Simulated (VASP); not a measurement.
Set up this calculation in VASP 6.6.1, as the native input.

```
Task                   : single point
Functional             : LDA
Potentials or basis    : VASP PAW LDA potentials, release 64 (Mo_sv)
Cutoff                 : 520 eV
k mesh                 : 11 × 11 × 1
Occupations            : gaussian, width 0.1 eV
Spin                   : no spin polarisation
Dipole correction      : yes
Further INCAR settings : ALGO = Fast; EDIFF = 1e-06; NBANDS = 28
```

The structure of Mo lies in POSCAR:

```
Mo
1.0
    2.6943623785      0.0000000000      0.0000000000
   -0.8981207928      2.5402692118      0.0000000000
    0.0000000000      0.0000000000     18.3998753397
Mo
3
Direct
    0.5000000000      0.5000000000      0.3804373601
    0.0000000000      0.0000000000      0.4956937159
    0.5000000000      0.5000000000      0.6109486022
```

The slab is cut from a database's or a generator's crystal, which needn't be the stable form of the element.

The cell isn't the ideal one: clean slab, lower half held.

The input as run:

INCAR

```
PREC = Accurate ; ENCUT = 520
EDIFF = 1E-6 ; ISMEAR = 0
SIGMA = 0.1 ; LREAL = F
LASPH = T ; NELM = 80
ALGO = Fast ; ISIF = 2
LWAVE = F ; LCHARG = T
LDIPOL = T ; IDIPOL = 3
DIPOL = 0.5 0.5 0.496 ; LELF = T
LVHAR = T ; LVACPOTAV = T
NBANDS = 28
```

KPOINTS

```
Automatic mesh
0
Gamma
  11 11 1
```

Potentials or basis: VASP PAW LDA potentials, release 64 (Mo_sv).

Run with:

```sh
$ cat potpaw_LDA.64/Mo_sv/POTCAR > POTCAR
$ mpirun -np 1 vasp_std > vasp.out
```

It gave:

```yaml
Largest_force: 0.064 eV/Å
Band_gap_on_the_k_mesh: none (metal or under the smearing width)
Work_function_of_the_upper_face: 4.97 eV
Work_function_of_the_lower_face: 4.96 eV
```

It took 5.1 min on 1 thread of Intel Xeon 8259CL, on a shared host, peak memory 0.24 GiB.
